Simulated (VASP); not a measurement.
# Li5Mg (P-62m) in VASP: further runs

The runs below take Li5Mg through single point, relaxation of cell and atoms, with PBEsol.

All numbers are computed with VASP 6.6.1; they aren't measurements. Logs are shortened: lines on timing, memory, paths and dates and some standing lists are left out, and cuts for length are marked.

### 1 The cell of the first run

It takes space group P-62m (No. 189, hexagonal). The conventional cell has a = 4.178 Å, b = 4.178 Å, c = 3.961 Å, α = 90.00°, β = 90.00°, γ = 120.00°. Within 3.1 Å of Li (site symmetry m2m) lie 10 Li at 2.35 to 2.55 Å and 2 Mg at 2.47 Å. Li (site symmetry -6) has 9 Li at 2.40 to 2.41 Å and 3 Mg at 2.41 Å within 3.2 Å. Within 3.2 Å of Mg (site symmetry -62m) lie 12 Li at 2.41 to 2.47 Å.

### 2 Single point, PBEsol

File INCAR:

```
PREC = Accurate
ENCUT = 520
EDIFF = 1E-6
ISMEAR = 1
SIGMA = 0.1
LREAL = F
LASPH = T
NELM = 100
ALGO = Normal
ISIF = 2
LWAVE = F
LCHARG = T
GGA = PS
LELF = T
LVHAR = T
NBANDS = 18
```

File KPOINTS:

```
Automatic mesh
0
Gamma
  5 5 5
```

File POSCAR:

```
Li5Mg
1.0
    4.1777996805      0.0000000000      0.0000000000
   -2.0888998402      3.6180806552      0.0000000000
    0.0000000000      0.0000000000      3.9613552613
Li Mg
5 1
Direct
    0.3517173738      0.0000000000      0.0000000000
    0.6666666667      0.3333333333      0.5000000000
    0.6482826262      0.6482826262      0.0000000000
    0.3333333333      0.6666666667      0.5000000000
    0.0000000000      0.3517173738      0.0000000000
    0.0000000000      0.0000000000      0.5000000000
```

Potentials or basis: VASP PAW PBE potentials, release 64 (Li_sv, Mg).

Run with:

```bash
cat potpaw_PBE.64/Li_sv/POTCAR potpaw_PBE.64/Mg/POTCAR > POTCAR
mpirun -np 1 vasp_std > vasp.out
```

OUTCAR:

```text
PREC = Accurate
   ENCUT = 520
   EDIFF = 1E-6
   ISMEAR = 1
   LREAL = F
   LASPH = T
   NELM = 100
   ISIF = 2
   GGA = PS

 ion  position               nearest neighbor table
   1  0.352  0.000  0.000-   3 2.35   3 2.35   5 2.35   5 2.35   4 2.40   4 2.40   2 2.40   2 2.40
                             6 2.47   6 2.47   5 2.55   3 2.55
   2  0.667  0.333  0.500-   5 2.40   5 2.40   1 2.40   1 2.40   3 2.40   3 2.40   4 2.41   6 2.41
                             4 2.41   6 2.41   6 2.41   4 2.41
   3  0.648  0.648  0.000-   1 2.35   1 2.35   5 2.35   5 2.35   2 2.40   2 2.40   4 2.40   4 2.40
                             6 2.47   6 2.47   5 2.55   1 2.55
   4  0.333  0.667  0.500-   1 2.40   1 2.40   5 2.40   5 2.40   3 2.40   3 2.40   2 2.41   6 2.41
                             2 2.41   6 2.41   6 2.41   2 2.41
   5  0.000  0.352  0.000-   1 2.35   3 2.35   1 2.35   3 2.35   2 2.40   2 2.40   4 2.40   4 2.40
                             6 2.47   6 2.47   3 2.55   1 2.55
   6  0.000  0.000  0.500-   2 2.41   4 2.41   4 2.41   2 2.41   2 2.41   4 2.41   5 2.47   5 2.47
                             3 2.47   3 2.47   1 2.47   1 2.47

  LATTYP: Found a hexagonal cell.
 ALAT       =     4.1777996805
 C/A-ratio  =     0.9481917670

  Lattice vectors:

 A1 = (   4.1777996805,   0.0000000000,   0.0000000000)
 A2 = (  -2.0888998402,   3.6180806552,   0.0000000000)
 A3 = (   0.0000000000,   0.0000000000,   3.9613552613)

Analysis of symmetry for initial positions (statically):
=====================================================================
 Subroutine PRICEL returns:
 Original cell was already a primitive cell.

 Routine SETGRP: Setting up the symmetry group for a
 hexagonal supercell.

 Subroutine GETGRP returns: Found 12 space group operations
 (whereof 12 operations were pure point group operations)
 out of a pool of 24 trial point group operations.

The static configuration has the point symmetry D_3h.

Analysis of symmetry for dynamics (positions and initial velocities):
=====================================================================
 Subroutine PRICEL returns:
 Original cell was already a primitive cell.

 Routine SETGRP: Setting up the symmetry group for a
 hexagonal supercell.

 Subroutine GETGRP returns: Found 12 space group operations
 (whereof 12 operations were pure point group operations)
 out of a pool of 24 trial point group operations.

The dynamic configuration has the point symmetry D_3h.

 Subroutine INISYM returns: Found 12 space group operations
 (whereof 12 operations are pure point group operations),
 and found     1 'primitive' translations

----------------------------------------------------------------------------------------

                                     Primitive cell

  volume of cell :      59.8783

  direct lattice vectors                    reciprocal lattice vectors
     4.177799680  0.000000000  0.000000000     0.239360447  0.138194819  0.000000000
    -2.088899840  3.618080655  0.000000000     0.000000000  0.276389637  0.000000000
     0.000000000  0.000000000  3.961355261     0.000000000  0.000000000  0.252438858

  length of vectors
     4.177799680  4.177799680  3.961355261     0.276389637  0.276389637  0.252438858

  position of ions in fractional coordinates (direct lattice)
     0.351717374  0.000000000  0.000000000
     0.666666667  0.333333333  0.500000000
     0.648282626  0.648282626  0.000000000
     0.333333333  0.666666667  0.500000000
     1.000000000  0.351717374  0.000000000
     0.000000000  0.000000000  0.500000000

  ion indices of the primitive-cell ions
   primitive index   ion index
                 1           1
                 2           2
                 3           3
                 4           4
                 5           5
                 6           6

----------------------------------------------------------------------------------------

 KPOINTS: Automatic mesh

Automatic generation of k-mesh.
 Grid dimensions read from file:
 generate k-points for:    5    5    5

 Generating k-lattice:

  Cartesian coordinates                     Fractional coordinates (reciprocal lattice)
     0.047872089  0.027638964  0.000000000     0.200000000  0.000000000  0.000000000
     0.000000000  0.055277927  0.000000000     0.000000000  0.200000000  0.000000000
     0.000000000  0.000000000  0.050487772     0.000000000  0.000000000  0.200000000

  Length of vectors
     0.055277927  0.055277927  0.050487772

  Shift w.r.t. Gamma in fractional coordinates (k-lattice)
     0.000000000  0.000000000  0.000000000

 Subroutine IBZKPT returns following result:
 ===========================================

 Found     15 irreducible k-points:

 Following reciprocal coordinates:
            Coordinates               Weight
  0.000000  0.000000  0.000000      1.000000
  0.200000  0.000000  0.000000      6.000000
  0.400000  0.000000  0.000000      6.000000
  0.200000  0.200000  0.000000      6.000000
  0.400000  0.200000  0.000000      6.000000
  0.000000  0.000000  0.200000      2.000000
  0.200000  0.000000  0.200000     12.000000
  0.400000  0.000000  0.200000     12.000000
  0.200000  0.200000  0.200000     12.000000
  0.400000  0.200000  0.200000     12.000000
  0.000000  0.000000  0.400000      2.000000
  0.200000  0.000000  0.400000     12.000000
  0.400000  0.000000  0.400000     12.000000
  0.200000  0.200000  0.400000     12.000000
  0.400000  0.200000  0.400000     12.000000
   k-points           NKPTS =     15   k-points in BZ     NKDIM =     15   number of bands    NBANDS=     18
   number of dos      NEDOS =    301   number of ions     NIONS =      6
   total plane-waves  NPLWV =  30720
   dimension x,y,z NGX =    32 NGY =   32 NGZ =   30
   dimension x,y,z NGXF=    64 NGYF=   64 NGZF=   60
   ions per type =               5   1
   NGX,Y,Z   is equivalent  to a cutoff of  12.73, 12.73, 12.59 a.u.
   NGXF,Y,Z  is equivalent  to a cutoff of  25.47, 25.47, 25.18 a.u.
 SYSTEM =  unknown system
   PREC   = accura    normal or accurate (medium, high low for compatibility)
   ISTART =      0    job   : 0-new  1-cont  2-samecut
   ICHARG =      2    charge: 1-file 2-atom 10-const
   ISPIN  =      1    spin polarized calculation?
   LNONCOLLINEAR =      F non collinear calculations
   LSORBIT =      F    spin-orbit coupling
   LASPH  =      T    aspherical Exc in radial PAW
   ENCUT  =  520.0 eV  38.22 Ry    6.18 a.u.   7.77  7.77  7.37*2*pi/ulx,y,z
   NELM   =    100;   NELMIN=  2; NELMDL= -5     # of ELM steps
   EDIFF  = 0.1E-05   stopping-criterion for ELM
   LREAL  =      F    real-space projection
   EDIFFG = 0.1E-04   stopping-criterion for IOM
   NSW    =      0    number of steps for IOM
   IBRION =     -1    ionic relax: 0-MD 1-quasi-New 2-CG
   NFREE  =      0    steps in history (QN), initial steepest desc. (CG)
   ISIF   =      2    stress and relaxation
   ISYM   =      2    0-nonsym 1-usesym 2-fastsym
   POTIM  = 0.5000    time-step for ionic-motion
   TEBEG  =    0.0;   TEEND  =   0.0 temperature during run
   PSTRESS=    0.0 pullay stress
   NELECT =      17.0000    total number of electrons
   NUPDOWN=      -1.0000    fix difference up-down
   EMIN   =  10.00;   EMAX   =-10.00  energy-range for DOS
   EFERMI =   0.00;   METHOD = LEGACY
   ISMEAR =     1;   SIGMA  =   0.10  broadening in eV -4-tet -1-fermi 0-gaus
   EFERMI_NEDOS =   21; number of points for ismear=-14 and -15
   IALGO  =     38    algorithm
   IMIX   =      4    mixing-type and parameters
     AMIX     =   0.40;   BMIX     =  1.00
     AMIX_MAG =   1.60;   BMIX_MAG =  1.00
  volume/ion in A,a.u.               =       9.98        67.35
  Fermi-wavevector in a.u.,A,eV,Ry     =   1.075973  2.033294 15.751700  1.157717
  Thomas-Fermi vector in A             =   2.211844
   LORBIT       =      0    0 simple, 1 ext, 2 COOP (PROOUT), +10 PAW based schemes
   GGA     = PS    functional components
   LHFCALC =     F    Hartree Fock is set to
   AEXX    =    0.0000 exact exchange contribution
   IVDW    =     0    specifies the selected vdW correction
   LEPSILON=     F    determine dielectric tensor
   LRPA    =     F    only Hartree local field effects (RPA)
 non-spin polarized calculation
 Methfessel and Paxton  Order N= 1 SIGMA  =   0.10
  energy-cutoff  :      520.00
  volume of cell :       59.88
 maximum number of plane-waves:      1629
 NGX is ok and might be reduce to    32
   NGX = 15   NGY = 15   NGZ = 15

 number of electron      16.9999980 magnetization

 Free energy of the ion-electron system (eV)
  ---------------------------------------------------
  ext. energy  EPLUGINS =         0.00000000
  ---------------------------------------------------
  free energy    TOTEN  =        -7.22855680 eV

  energy without entropy =       -7.22600121  energy(sigma->0) =       -7.22770494

 E-fermi :   4.1699     XC(G=0):  -9.5034

 val. band max:        3.8035242675   @ k =   0.4000   0.0000   0.2000
 cond. band min:       4.1763191420   @ k =   0.4000   0.0000   0.4000
 fundamental gap:      0.3727948745
 Fermi energy:         4.1699078379

 k-point     1 :       0.0000    0.0000    0.0000
  band No.  band energies     occupation
      1     -40.9519      2.00000
      2     -40.7160      2.00000
      3     -40.6978      2.00000
      4     -40.6978      2.00000
      5     -40.6584      2.00000
      6      -1.2809      2.00000
[... 10 lines left out ...]
     17      13.6058      0.00000
     18      13.6059      0.00000

 k-point     2 :       0.2000    0.0000    0.0000
  band No.  band energies     occupation
      1     -40.9297      2.00000
      2     -40.7261      2.00000
      3     -40.7131      2.00000
      4     -40.6986      2.00000
      5     -40.6540      2.00000
      6      -1.0355      2.00000
[... 10 lines left out ...]
     17      13.0648      0.00000
     18      13.8143      0.00000
[... 253 lines left out ...]
 k-point    15 :       0.4000    0.2000    0.4000
  band No.  band energies     occupation
      1     -40.7978      2.00000
      2     -40.7710      2.00000
      3     -40.7283      2.00000
      4     -40.7232      2.00000
      5     -40.7003      2.00000
      6       0.9728      2.00000
[... 10 lines left out ...]
     17      14.9648      0.00000
     18      16.6206      0.00000

------------------------ aborting loop because EDIFF is reached ----------------------------------------

  FORCE on cell =-STRESS in cart. coord.  units (eV):
  Direction    XX          YY          ZZ          XY          YZ          ZX
  --------------------------------------------------------------------------------------
  -------------------------------------------------------------------------------------
  Total       14.9703414     14.9703414     14.9324330      0.0000000      0.0000000      0.0000000
  in kB      400.5646678    400.5646678    399.5503432      0.0000000      0.0000000      0.0000000
  external PRESSURE =     400.2265596 kB  Pullay stress =       0.0000000 kB

 VOLUME and BASIS-vectors are now :
 -----------------------------------------------------------------------------
  energy-cutoff  :      520.00
  volume of cell :       59.88
      direct lattice vectors                 reciprocal lattice vectors
     4.177799680  0.000000000  0.000000000     0.239360447  0.138194819  0.000000000
    -2.088899840  3.618080655  0.000000000     0.000000000  0.276389637  0.000000000
     0.000000000  0.000000000  3.961355261     0.000000000  0.000000000  0.252438858

 POSITION                                       TOTAL-FORCE (eV/Angst)
 -----------------------------------------------------------------------------------
      1.46940      0.00000      0.00000         0.012028     -0.000000      0.000000
      2.08890      1.20603      1.98068         0.000000      0.000000      0.000000
      1.35420      2.34554      0.00000        -0.006014     -0.010416     -0.000000
     -0.00000      2.41205      1.98068         0.000000      0.000000      0.000000
     -0.73470      1.27254      0.00000        -0.006014      0.010416      0.000000
      0.00000      0.00000      1.98068         0.000000     -0.000000      0.000000
 -----------------------------------------------------------------------------------
    total drift:                                0.000000      0.000001      0.000000

  FREE ENERGIE OF THE ION-ELECTRON SYSTEM (eV)
  ---------------------------------------------------
  free  energy   TOTEN  =        -7.2285568023 eV

  energy  without entropy=       -7.2260012061  energy(sigma->0) =       -7.22770494
```

Run time: 13 s. Hardware: 1 thread of AMD EPYC 7R13 (Zen 3), shared host; peak memory 0.14 GiB.

Results:

* Free energy: -7.2286 eV
* Largest force: 0.012 eV/Å
* Band gap on the k mesh: zero (an odd number of electrons rules out a gap without spin polarisation)

Forces on the atoms (eV/Å):
```
Li   0.012  0.000  0.000
Li   0.000  0.000  0.000
Li  -0.006 -0.010  0.000
Li   0.000  0.000  0.000
Li  -0.006  0.010  0.000
Mg   0.000  0.000  0.000
```

Caveat: the cutoff is under 1.25 times the usual one of these potentials, so pressure, stress and relaxed cells hold a basis-set (Pulay) error; the PAW data sets were made with another functional, which shifts forces and pressure a little.

### 3 Single point, PBEsol

This run uses another cell than the first one, of 20.02 Å³/atom.

File INCAR:

```
  PREC = Accurate
  ENCUT = 520
  EDIFF = 1E-7
  ISMEAR = 1
  SIGMA = 0.1
  LREAL = F
  LASPH = T
  NELM = 80
  ALGO = Normal
  ISIF = 2
  LWAVE = F
  LCHARG = F
  GGA = PS
  NBANDS = 18
```

File KPOINTS:

```
regular mesh
0
Gamma
  5 5 5
```

File POSCAR:

```
Li5Mg
1.0
    5.2519664315      0.0000000000      0.0000000000
   -2.6259832158      4.5483363495      0.0000000000
    0.0000000000      0.0000000000      5.0274679579
Li Mg
5 1
Direct
    0.3343253086      0.0000000000      0.0000000000
    0.6666666667      0.3333333333      0.5000000000
    0.6656746914      0.6656746914      0.0000000000
    0.3333333333      0.6666666667      0.5000000000
    0.0000000000      0.3343253086      0.0000000000
    0.0000000000      0.0000000000      0.5000000000
```

Potentials or basis: VASP PAW PBE potentials, release 64 (Li_sv, Mg).

Run with:

```bash
cat potpaw_PBE.64/Li_sv/POTCAR potpaw_PBE.64/Mg/POTCAR > POTCAR
mpirun -np 1 vasp_std > vasp.out
```

Wall time 22 s (1 thread of Intel Xeon 8481C, shared host); peak memory 0.23 GiB.

Results (log left out):

| Quantity | Value |
| --- | --- |
| Free energy | -11.7102 eV |
| Largest force | 0.003 eV/Å |
| Band gap on the k mesh | zero (an odd number of electrons rules out a gap without spin polarisation) |

Forces in eV/Å, atoms in the order of the input:
```
Li   0.003  0.000  0.000
Li   0.000  0.000  0.000
Li  -0.002 -0.003  0.000
Li   0.000  0.000  0.000
Li  -0.002  0.003  0.000
Mg   0.000  0.000  0.000
```

Levels at points of the mesh, in eV from the Fermi level:
```csv
k point,band 4,band 5,band 6,band 7,band 8,band 9,band 10,band 11,band 12,band 13
"(0.00, 0.00, 0.00)",-45.81,-45.80,-4.51,-0.51,0.91,0.91,1.29,1.75,1.75,2.09
```

Caveat: the cutoff is under 1.25 times the usual one of these potentials, so pressure, stress and relaxed cells hold a basis-set (Pulay) error; the PAW data sets were made with another functional, which shifts forces and pressure a little.

### 4 Relaxation of cell and atoms, PBEsol, target pressure 30 GPa, at which the enthalpy is minimised

This run uses another cell than the first one, of 20.29 Å³/atom.

File INCAR:

```
SYSTEM = Li5Mg
  PREC = Accurate
  ENCUT = 600
  EDIFF = 1E-7
  ISMEAR = 1
  SIGMA = 0.1
  LREAL = .FALSE.
  LASPH = .TRUE.
  NELM = 100
  ALGO = Normal
  ISIF = 3
  LWAVE = .FALSE.
  LCHARG = .FALSE.
  GGA = PS
  IBRION = 2
  NSW = 80
  EDIFFG = -0.05
  PSTRESS = 300.0
```

File KPOINTS:

```
Automatic mesh
0
G
  5 5 5
  0 0 0
```

File POSCAR:

```
Li5Mg
1.0
    5.2741260000      0.0000000000      0.0000000000
   -2.6370630000      4.5675270000      0.0000000000
    0.0000000000      0.0000000000      5.0531990000
Li Mg
5 1
Direct
    0.3322510000      0.0000000000      0.0000000000
    0.6666666667      0.3333333333      0.5000000000
    0.6677490000      0.6677490000      0.0000000000
    0.3333333333      0.6666666667      0.5000000000
    0.0000000000      0.3322510000      0.0000000000
    0.0000000000      0.0000000000      0.5000000000
```

Run with:

```bash
cat potpaw_PBE.64/Li_sv/POTCAR potpaw_PBE.64/Mg/POTCAR > POTCAR
mpirun -np 1 vasp_std > vasp.out
```

Run time: 3 min. Hardware: 1 thread of AMD EPYC (Zen 3), shared host; peak memory 0.23 GiB.

It converged, with:

| Property | Result |
| --- | --- |
| Free energy | -8.5342 eV |
| Relaxed volume | 10.91 Å³/atom |
| Relaxed cell | a = 4.300 Å, b = 4.300 Å, c = 4.087 Å, α = 90.00°, β = 90.00°, γ = 120.00° |
| Space group after relaxing (to 0.1 Å) | P-62m (No. 189) |
| Energy change on relaxing (the run minimises the enthalpy) | +529.6 meV/atom |
| Ionic steps | 6 |
| Pressure after relaxing | 30.0 GPa |
| Band gap on the k mesh | zero (an odd number of electrons rules out a gap without spin polarisation) |

Stress tensor (GPa, compression positive):
```
30.08  0.00  0.00
 0.00 30.08  0.00
 0.00  0.00 29.78
```

Step by step:
```tsv
step	energy change (eV)	largest force (eV/Å)	pressure (GPa)	volume (Å³)
1	0.0000	0.0196	-0.29	121.73
2	3.1523	0.4834	29.74	65.88
3	3.1809	0.4862	29.97	65.73
4	3.1699	0.3244	29.96	65.64
5	3.1843	0.0034	30.04	65.43
6	3.1777	0.0009	29.98	65.46
```

Final structure:
```cif
data_structure
_symmetry_space_group_name_H-M 'P 1'
_symmetry_Int_Tables_number 1
_cell_length_a 4.3004
_cell_length_b 4.3004
_cell_length_c 4.0868
_cell_angle_alpha 90.000
_cell_angle_beta 90.000
_cell_angle_gamma 120.000
_cell_volume 65.46
loop_
_atom_site_label
_atom_site_type_symbol
_atom_site_fract_x
_atom_site_fract_y
_atom_site_fract_z
_atom_site_occupancy
Li1 Li 0.35049 0.00000 0.00000 1
Li2 Li 0.66667 0.33333 0.50000 1
Li3 Li 0.64951 0.64951 0.00000 1
Li4 Li 0.33333 0.66667 0.50000 1
Li5 Li 0.00000 0.35049 0.00000 1
Mg1 Mg 0.00000 0.00000 0.50000 1
```

Levels at points of the mesh, in eV from the Fermi level:
| k point | band 5 | band 6 | band 7 | band 8 | band 9 | band 10 | band 11 | band 12 |
| --- | --- | --- | --- | --- | --- | --- | --- | --- |
| (0.00, 0.00, 0.00) | -44.91 | -5.43 | -0.93 | 1.02 | 1.02 | 2.74 | 2.78 | 2.78 |

Caveat: the cutoff is under 1.25 times the usual one of these potentials, so pressure, stress and relaxed cells hold a basis-set (Pulay) error; the cell is relaxed towards a set pressure, so the run minimises the enthalpy, not the energy; the volume moved by over 15 % at a fixed basis, so the end points are rough; the PAW data sets were made with another functional, which shifts forces and pressure a little.

### 5 The runs side by side

```tsv
task	cell	cutoff (eV)	gap on the mesh (eV)
single point	a = 4.178, b = 4.178, c = 3.961 Å, angles 90.0, 90.0, 120.0°, 6 atoms, atomic positions A	520	none
single point	a = 5.252, b = 5.252, c = 5.027 Å, angles 90.0, 90.0, 120.0°, 6 atoms, atomic positions B	520	none
relaxation of cell and atoms	relaxed to 30 GPa from a = 5.274, b = 5.274, c = 5.053 Å, angles 90.0, 90.0, 120.0°, 6 atoms, atomic positions C	600	none
```

Alike in all rows: level PBEsol; potentials or basis VASP PAW PBE potentials, release 64 (Li_sv, Mg); no spin polarisation; k mesh 5 × 5 × 5; smearing methfessel-paxton 0.1 eV.

Caveats: the cutoff is under 1.25 times the usual one of these potentials, so pressure, stress and relaxed cells hold a basis-set (Pulay) error; the PAW data sets were made with another functional, which shifts forces and pressure a little; the cell is relaxed towards a set pressure, so the run minimises the enthalpy, not the energy (at least some runs); the volume moved by over 15 % at a fixed basis, so the end points are rough (at least some runs).

Total energies depend on the potentials used, so only differences within one code and one set of settings carry meaning.

The gap in the log of VASP goes by the Fermi energy; the results here count the filled bands.